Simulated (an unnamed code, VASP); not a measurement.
## Cross-check of Sn11Ge5Te16 (Sn0.7Ge0.3Te, rock-salt cubic) between VASP and the unnamed code

One calculation is typed for both programs; each brings its own data sets. How far apart do they land? The cell is invented: As first built, before any earlier steps moved the atoms or strained the cell (in the runner's words): 1x2x2 conventional cells of the SnTe type (32 atoms: 5 Ge, 11 Sn, 16 Te); Sn/Ge share their sites, the best of 600 random draws by like-pair counts in two shells; start lattice by linear mixing of the end members' cells; atoms moved at random by 0.02 A. It may not be a known or stable phase. Of the first pair: The structure shown is the start of the unnamed-code relaxation below; VASP solves that cell, so the two are compared at the walk's first step.

Calculated with the unnamed code; plane waves, with VASP 6.6.1 beside it; PBEsol.

### Step 1. Starting point

The cell holds 32 atoms: 5 Ge, 11 Sn and 16 Te. Cell: a = 6.215 Å, b = 12.430 Å, c = 12.430 Å, α = 90.0°, β = 90.0°, γ = 90.0°. It derives from SnTe (SnTe type, space group 225), repeated 1×2×2. As first built, before any earlier steps moved the atoms or strained the cell (in the runner's words): 1x2x2 conventional cells of the SnTe type (32 atoms: 5 Ge, 11 Sn, 16 Te); Sn/Ge share their sites, the best of 600 random draws by like-pair counts in two shells; start lattice by linear mixing of the end members' cells; atoms moved at random by 0.02 A.

### Step 2. The unnamed code: relaxation, PBEsol

The unnamed code runs on its default PAW (the set named soft_2) files.

The two programs are compared at the cell with which this relaxation starts, whose forces are those of its first step.

Contents of input.yaml:

```yaml
crystal:
  lattice:
    - [6.21482, 0.0, 0.0]
    - [0.0, 12.42964, 0.0]
    - [0.0, 0.0, 12.42964]
  atoms:
    - { symbol: Ge, position: [0.99143, 0.00097, 0.9996] }
    - { symbol: Ge, position: [0.99516, 0.25112, 0.74992] }
    - { symbol: Ge, position: [0.50949, 0.24643, 0.49871] }
    - { symbol: Ge, position: [0.50016, 0.49938, 0.25105] }
    - { symbol: Ge, position: [0.00287, 0.50077, 0.50011] }
    - { symbol: Sn, position: [0.99777, 0.2503, 0.25144] }
    - { symbol: Sn, position: [0.50039, 0.99662, 0.25272] }
    - { symbol: Sn, position: [0.49841, 0.25142, 0.9992] }
    - { symbol: Sn, position: [0.00349, 0.99948, 0.50241] }
    - { symbol: Sn, position: [0.50422, 0.99897, 0.74531] }
    - { symbol: Sn, position: [0.00113, 0.49842, 0.00159] }
    - { symbol: Sn, position: [0.00123, 0.74941, 0.24848] }
    - { symbol: Sn, position: [0.49728, 0.75237, 0.00156] }
    - { symbol: Sn, position: [0.99932, 0.75053, 0.75149] }
    - { symbol: Sn, position: [0.49942, 0.4971, 0.75268] }
    - { symbol: Sn, position: [0.49898, 0.74902, 0.50005] }
    - { symbol: Te, position: [0.49694, 0.99827, 0.00037] }
    - { symbol: Te, position: [0.49774, 0.2507, 0.25066] }
    - { symbol: Te, position: [0.0064, 0.99959, 0.25017] }
    - { symbol: Te, position: [0.99829, 0.25194, 0.00081] }
    - { symbol: Te, position: [0.50128, 0.00307, 0.50049] }
    - { symbol: Te, position: [0.50093, 0.24792, 0.74722] }
    - { symbol: Te, position: [0.9984, 0.00019, 0.74827] }
    - { symbol: Te, position: [0.99698, 0.25125, 0.49912] }
    - { symbol: Te, position: [0.49818, 0.49948, 0.99827] }
    - { symbol: Te, position: [0.50284, 0.75234, 0.25171] }
    - { symbol: Te, position: [0.00503, 0.49686, 0.2515] }
    - { symbol: Te, position: [0.99965, 0.75226, 0.999] }
    - { symbol: Te, position: [0.50271, 0.50292, 0.50105] }
    - { symbol: Te, position: [0.50056, 0.74981, 0.75093] }
    - { symbol: Te, position: [0.99956, 0.49821, 0.75109] }
    - { symbol: Te, position: [0.00555, 0.75074, 0.50184] }
kpoints:
  mp_grid: { grid: [4, 2, 2], shift: [0.5, 0.5, 0.5] }
hamiltonian:
  xc: pbesol
scf:
  occupations: { method: methfessel_paxton, width: 0.15 }
output:
  forces: true
  stress: true
relax:
  f_tol: 0.02
  max_steps: 45
  cell: { stress_tol: 0.1 }
```

Started as:

```sh
$ dft run input.yaml --threads 8 --pin off --max-ram 15360MiB --backend cpu --events-out ev --progress --plain --runs-dir out
```

Numbers of over 12 decimals in the logs are rounded to 6 here.

What it wrote:

```text
The last accepted step is kept in <dir> (removed where the run ends without a failure and the disk answers)
Engine: dft, x86_64-unknown-linux-gnu
Pseudopotentials: kind: paw
Pseudopotential: Ge, paw, valence charge 14, recommended cutoff 420 eV (normal), Ge.paw
Pseudopotential: Sn, paw, valence charge 14, recommended cutoff 420 eV (normal), Sn.paw
Pseudopotential: Te, paw, valence charge 16, recommended cutoff 420 eV (normal), Te.paw
Functional definition: PBEsol
  exchange = pbesol_x
  correlation = pbesol_c
Crystal: 32 atoms, lattice volume = 960.165 Å³
Basis set: ecut = 420 eV, 18781 PW (Γ), exchange–correlation on 90×180×180 points (8 copies of the dense FFT grid, shifted against one another)
Bands: 288, of which v1, the nominal top of the filled ones, is band 240 counted from 1 (239 counted from 0)
Symmetry: 1 space group operations
Space group: P1 (ITA 1), of the structure as read, at distance tolerance 9.9e-5 Å
k-points: 8 of 16 (time reversal used)
Non-local potential: Ge, projectors of the file, l = 0: 2, l = 1: 2, l = 2: 3, l = 3: 1
Non-local potential: Sn, projectors of the file, l = 0: 2, l = 1: 2, l = 2: 2, l = 3: 2
Non-local potential: Te, projectors of the file, l = 0: 2, l = 1: 2, l = 2: 2, l = 3: 2
PAW form: soft (Blöchl's): semilocal exchange-correlation on the pseudo side does not see the compensation charge
PAW frozen core: Ge, regenerated for the run's functional, and the local potential with it (the file was generated under x = pbe(κ = 0.804, μ = 0.219515), c = pbe(β = 0.066725))
PAW frozen core: Sn, regenerated for the run's functional, and the local potential with it (the file was generated under x = pbe(κ = 0.804, μ = 0.219515), c = pbe(β = 0.066725))
PAW frozen core: Te, regenerated for the run's functional, and the local potential with it (the file was generated under x = pbe(κ = 0.804, μ = 0.219515), c = pbe(β = 0.066725))
PAW one-centre angular grid: Ge, 590 points (default); XC on 64 Gauss nodes
PAW one-centre angular grid: Sn, 590 points (default); XC on 64 Gauss nodes
PAW one-centre angular grid: Te, 590 points (default); XC on 64 Gauss nodes
Initial density: superposition of atomic densities (neutral atoms: chi_scale 0, normalization atom), corrected by the library's trained network
Initial wavefunctions: pseudopotential atomic-orbital guess
Functional: x = pbesol(κ = 0.804, μ = 0.123457), c = pbesol(β = 0.046)
SCF iter   1: F=—  HF=-197145.310655 eV  |F-HF|=—  |Δ(HF+E_count)|=         —  Δρ=2.26e-3  dr2=7.56e-2  ethr=1.77e-3  ⟨swp⟩=6.5  Hψ=8954  notcnv=0
preconditioner: auto → Resta (q_TF=auto, 2.431 Å⁻¹)  ε∞=4.6  [insulator: Δε(μ)=0.549 eV  Ē_g=8.038 eV  σ=0.150 eV  W_gap=1.03  n_scr=232 (ndim 8)  ℏωp=15.2 eV  f_vac=0.009  D(μ)=-0.45/eV (n_scr^D=0)  ε∞_Penn≈4.6]
SCF iter   2: F=—  HF=-197145.272522 eV  |F-HF|=—  |Δ(HF+E_count)|=   3.81e-2  S|Δr|=    0.00e0  Δρ=1.29e-3  dr2=1.39e-2  ethr=1.57e-5  ⟨swp⟩=2.0  Hψ=3936  notcnv=0
SCF iter   3: F=—  HF=-197145.269648 eV  |F-HF|=—  |Δ(HF+E_count)|=   2.87e-3  S|Δr|=    0.00e0  Δρ=3.31e-4  dr2=2.81e-3  ethr=2.89e-6  ⟨swp⟩=2.1  Hψ=3966  notcnv=0
SCF iter   4: F=—  HF=-197145.269185 eV  |F-HF|=—  |Δ(HF+E_count)|=   4.63e-4  S|Δr|=    0.00e0  Δρ=1.51e-4  dr2=2.88e-4  ethr=5.85e-7  ⟨swp⟩=2.0  Hψ=3344  notcnv=0
SCF iter   5: F=—  HF=-197145.269262 eV  |F-HF|=—  |Δ(HF+E_count)|=   7.67e-5  S|Δr|=    0.00e0  Δρ=7.53e-5  dr2=7.14e-5  ethr=5.99e-8  ⟨swp⟩=2.0  Hψ=3960  notcnv=0
SCF iter   6: F=—  HF=-197145.269548 eV  |F-HF|=—  |Δ(HF+E_count)|=   2.86e-4  S|Δr|=    0.00e0  Δρ=1.88e-5  dr2=6.62e-6  ethr=1.49e-8  ⟨swp⟩=2.0  Hψ=3768  notcnv=0
SCF iter   7: F=—  HF=-197145.269550 eV  |F-HF|=—  |Δ(HF+E_count)|=   1.43e-6  S|Δr|=    0.00e0  Δρ=9.85e-6  dr2=1.60e-6  ethr=1.38e-9  ⟨swp⟩=2.0  Hψ=3928  notcnv=0
SCF iter   8: F=—  HF=-197145.269549 eV  |F-HF|=—  |Δ(HF+E_count)|=   3.78e-7  S|Δr|=    0.00e0  Δρ=2.76e-6  dr2=1.07e-7  ethr=3.33e-10  ⟨swp⟩=2.0  Hψ=3344  notcnv=0
SCF iter   9: F=-197145.269549 eV  HF=-197145.269549 eV  |F-HF|=1.28e-9  |Δ(HF+E_count)|=   4.43e-8  S|Δr|=    0.00e0  Δρ=9.43e-7  dr2=1.14e-8  ethr=2.08e-11  ⟨swp⟩=4.0  Hψ=6688  notcnv=0
[...]
Initial wavefunctions: pseudopotential atomic-orbital guess (no wavefunctions were taken with the density)
iter 1 solved again at ethr=2.13e-7 eV; its pass at ethr=3.10e-3 eV (dr2=1.02e-3 eV) is discarded
SCF iter   1: F=—  HF=-197145.881712 eV  |F-HF|=—  |Δ(HF+E_count)|=         —  Δρ=1.77e-4  dr2=6.37e-6  ethr=2.13e-7  ⟨swp⟩=4.0  Hψ=14780  notcnv=0
preconditioner: auto → Resta (q_TF=auto, 2.432 Å⁻¹)  ε∞=4.5  [insulator: Δε(μ)=0.636 eV  Ē_g=8.096 eV  σ=0.150 eV  W_gap=1.01  n_scr=232 (ndim 8)  ℏωp=15.2 eV  f_vac=0.006  D(μ)=-0.12/eV (n_scr^D=0)  ε∞_Penn≈4.5]
SCF iter   2: F=—  HF=-197145.883370 eV  |F-HF|=—  |Δ(HF+E_count)|=   1.66e-3  S|Δr|=    0.00e0  Δρ=8.93e-5  dr2=1.62e-6  ethr=1.33e-9  ⟨swp⟩=2.1  Hψ=3586  notcnv=0
SCF iter   3: F=—  HF=-197145.883714 eV  |F-HF|=—  |Δ(HF+E_count)|=   3.45e-4  S|Δr|=    0.00e0  Δρ=1.48e-6  dr2=8.06e-9  ethr=3.38e-10  ⟨swp⟩=2.0  Hψ=2578  notcnv=0
SCF iter   4: F=-197145.883714 eV  HF=-197145.883714 eV  |F-HF|=1.08e-9  |Δ(HF+E_count)|=   5.10e-8  S|Δr|=    0.00e0  Δρ=3.23e-7  dr2=1.13e-9  ethr=1.00e-12  ⟨swp⟩=5.0  Hψ=8470  notcnv=0
[...]
SCF converged after 4 iterations
Stability not checked: this state was not tested for a lower state beside it, because cold or Methfessel-Paxton smearing, or corrected tetrahedra, fill the levels in a way that the test cannot read (fill_not_monotonic; see scf.lower_state_search)
Free energy (F): -197145.883714 eV
Harris-Foulkes:  -197145.883714 eV  (|F-HF|=1.08e-9)
Internal energy: -197145.885389 eV  (E = F + TS)
E sigma→0 (E₀):  -197145.884133 eV
Entropy (-TS):   0.001674 eV (0.052 meV/atom)
Fermi energy:    9.623572 eV
Step filling:    the computed levels leave a gap of 0.6364 eV = 4.2 smearing widths at the electron count; against every level under it full and every level over it empty, smearing changes F+E_penalty+E_count by +0.151 meV and its σ→0 estimate by -0.268 meV
--- Per-component energies (eV) ---
  E_band       = -5901.631654
  E_kinetic    = 5489.214556
  E_local      = -41709.381142  (includes V_loc(G=0)·N_el)
  E_nonlocal   = -3189.517600
  E_hartree    = 24011.539808
  E_xc         = -6530.590169
  E_vxc        = -3064.849624  (∫ρ·V_xc dr)
  E_paw        = -127908.043690  (= ΣΔE_a)
  E_vpaw       = -11450.180400  (= ΣTr[D̂ρ^β])
  E_aug_tail   = -0.001413  (compensation charges beyond the density's cutoff)
  E_ewald      = -47322.825701
  E_core_change = 13.719962  (= ΣΔE_core)
  E_smearing   = 0.001674  (= −TS)
  E_closure    = -0.000000  (closes the sum)
  Σ components = -197145.883714   (vs F -197145.883714, Δ=0.00e0)
--- Forces (eV/Å), atoms counted from 1 ---
  atom   1  Ge    -0.00044077    -0.00029849    -0.00031666
  atom   2  Ge    -0.00044990     0.00061734     0.00092561
  atom   3  Ge     0.00037840     0.00082667    -0.00126954
  atom   4  Ge     0.00010232    -0.00066917    -0.00113109
  atom   5  Ge    -0.00070383     0.00096519     0.00049997
  atom   6  Sn     0.00010233     0.00069512    -0.00203877
  atom   7  Sn     0.00058252    -0.00005863    -0.00073162
  atom   8  Sn    -0.00049681     0.00051821     0.00060949
  atom   9  Sn     0.00135025    -0.00069069    -0.00017790
  atom  10  Sn    -0.00058435     0.00030252     0.00007590
  atom  11  Sn     0.00136156     0.00004988    -0.00092282
  atom  12  Sn     0.00002574    -0.00024937     0.00011935
  atom  13  Sn     0.00005122     0.00012091    -0.00020316
  atom  14  Sn     0.00098563     0.00022834    -0.00007582
  atom  15  Sn    -0.00055818     0.00111208     0.00034574
  atom  16  Sn    -0.00022212    -0.00004692    -0.00009920
  atom  17  Te    -0.00033865     0.00015048     0.00011912
  atom  18  Te     0.00005403     0.00008229     0.00085061
  atom  19  Te    -0.00004712     0.00002358     0.00055293
  atom  20  Te     0.00137676     0.00013039    -0.00045944
  atom  21  Te    -0.00070553     0.00041139     0.00035434
  atom  22  Te    -0.00022862    -0.00058604    -0.00032480
  atom  23  Te     0.00045241    -0.00121149    -0.00029066
  atom  24  Te    -0.00041166    -0.00041592     0.00078093
  atom  25  Te    -0.00052060    -0.00008119    -0.00006251
  atom  26  Te    -0.00059793    -0.00010849     0.00027989
  atom  27  Te    -0.00040045    -0.00052770     0.00082903
  atom  28  Te     0.00048527    -0.00045843     0.00029638
  atom  29  Te    -0.00057357    -0.00095288     0.00027049
  atom  30  Te    -0.00091277    -0.00014301    -0.00014395
  atom  31  Te     0.00072709    -0.00034330     0.00086001
  atom  32  Te     0.00016238     0.00060952     0.00047678
  max |Σ_I F_I| component: 5.04e-6 eV/Å
--- Stress (GPa, compression-positive) ---
       -0.001847       0.000212      -0.000073
        0.000212      -0.003176       0.000179
       -0.000073       0.000179      -0.003493
  P = ⅓ Tr σ = -0.0028 GPa (-0.028 kbar)
--- Relaxed structure (11 steps of the walk, 9 accepted, 1 SCFs on fresh bases) ---
  F+E_penalty+E_count = -197145.88371446 eV   max|allowed force component| = 2.039e-3 eV/Å   (the final SCF, on the basis selected at the relaxed cell)
  cell:  # Å, volume = 957.9371 Å³
    - [6.235691, 0.042126, -0.037737]
    - [0.084252, 12.401098, -0.031650]
    - [-0.075474, -0.031650, 12.388848]
  atoms:
    - { symbol: Ge, position: [0.972288, -0.00544018, 1.005186] }
    - { symbol: Ge, position: [0.972301, 0.243384, 0.754139] }
    - { symbol: Ge, position: [0.472929, 0.247035, 0.506357] }
    - { symbol: Ge, position: [0.476907, 0.492121, 0.257861] }
    - { symbol: Ge, position: [-0.024004, 0.490961, 0.505169] }
    - { symbol: Sn, position: [0.993061, 0.249435, 0.254933] }
    - { symbol: Sn, position: [0.492740, 0.995355, 0.251073] }
    - { symbol: Sn, position: [0.492945, 0.249243, 1.003991] }
    - { symbol: Sn, position: [-0.00988287, 0.996678, 0.504962] }
    - { symbol: Sn, position: [0.493293, 0.999563, 0.751687] }
    - { symbol: Sn, position: [-0.00538542, 0.494541, 0.00487561] }
    - { symbol: Sn, position: [0.000588722, 0.747340, 0.251091] }
    - { symbol: Sn, position: [0.495724, 0.749249, 0.00129613] }
    - { symbol: Sn, position: [0.995603, 0.744738, 0.750490] }
    - { symbol: Sn, position: [0.493445, 0.497208, 0.753020] }
    - { symbol: Sn, position: [0.497874, 0.743643, 0.499787] }
    - { symbol: Te, position: [0.519509, 1.003919, -0.00186003] }
    - { symbol: Te, position: [0.508620, 0.260793, 0.253748] }
    - { symbol: Te, position: [0.00710159, 1.003771, 0.239780] }
    - { symbol: Te, position: [1.007202, 0.247948, -0.010470] }
    - { symbol: Te, position: [0.505027, 0.012402, 0.497558] }
    - { symbol: Te, position: [0.518705, 0.252979, 0.740035] }
    - { symbol: Te, position: [1.006805, 0.011399, 0.753285] }
    - { symbol: Te, position: [1.019307, 0.259945, 0.504239] }
    - { symbol: Te, position: [0.510423, 0.503167, 1.003154] }
    - { symbol: Te, position: [0.513595, 0.747915, 0.247304] }
    - { symbol: Te, position: [0.024560, 0.502118, 0.254040] }
    - { symbol: Te, position: [1.008501, 0.761916, 0.997099] }
    - { symbol: Te, position: [0.522316, 0.495852, 0.490866] }
    - { symbol: Te, position: [0.510018, 0.753199, 0.746674] }
    - { symbol: Te, position: [1.008038, 0.496955, 0.739743] }
    - { symbol: Te, position: [0.011636, 0.748527, 0.497709] }
```

It took 6.8 min on 8 threads of AMD EPYC 7B13 (Zen 3), shared host; peak memory 8.9 GiB.

(Part 1 of 2 ends here.)

[Lines on the potential files, build, host, timing and source positions are cut from VASP's logs without a mark.]

[Logs are printed without paths, hosts, clocks, repeated set-up lines and the standing remarks that a program may print on its own settings, such as how far it seeks lower states.]

[Hosts, paths, dates, database ids (printed as entryN), source tags and the programs' standing remarks are cut or masked in the printed files.]

[VASP runs that did not converge can be left out without a line of their own.]
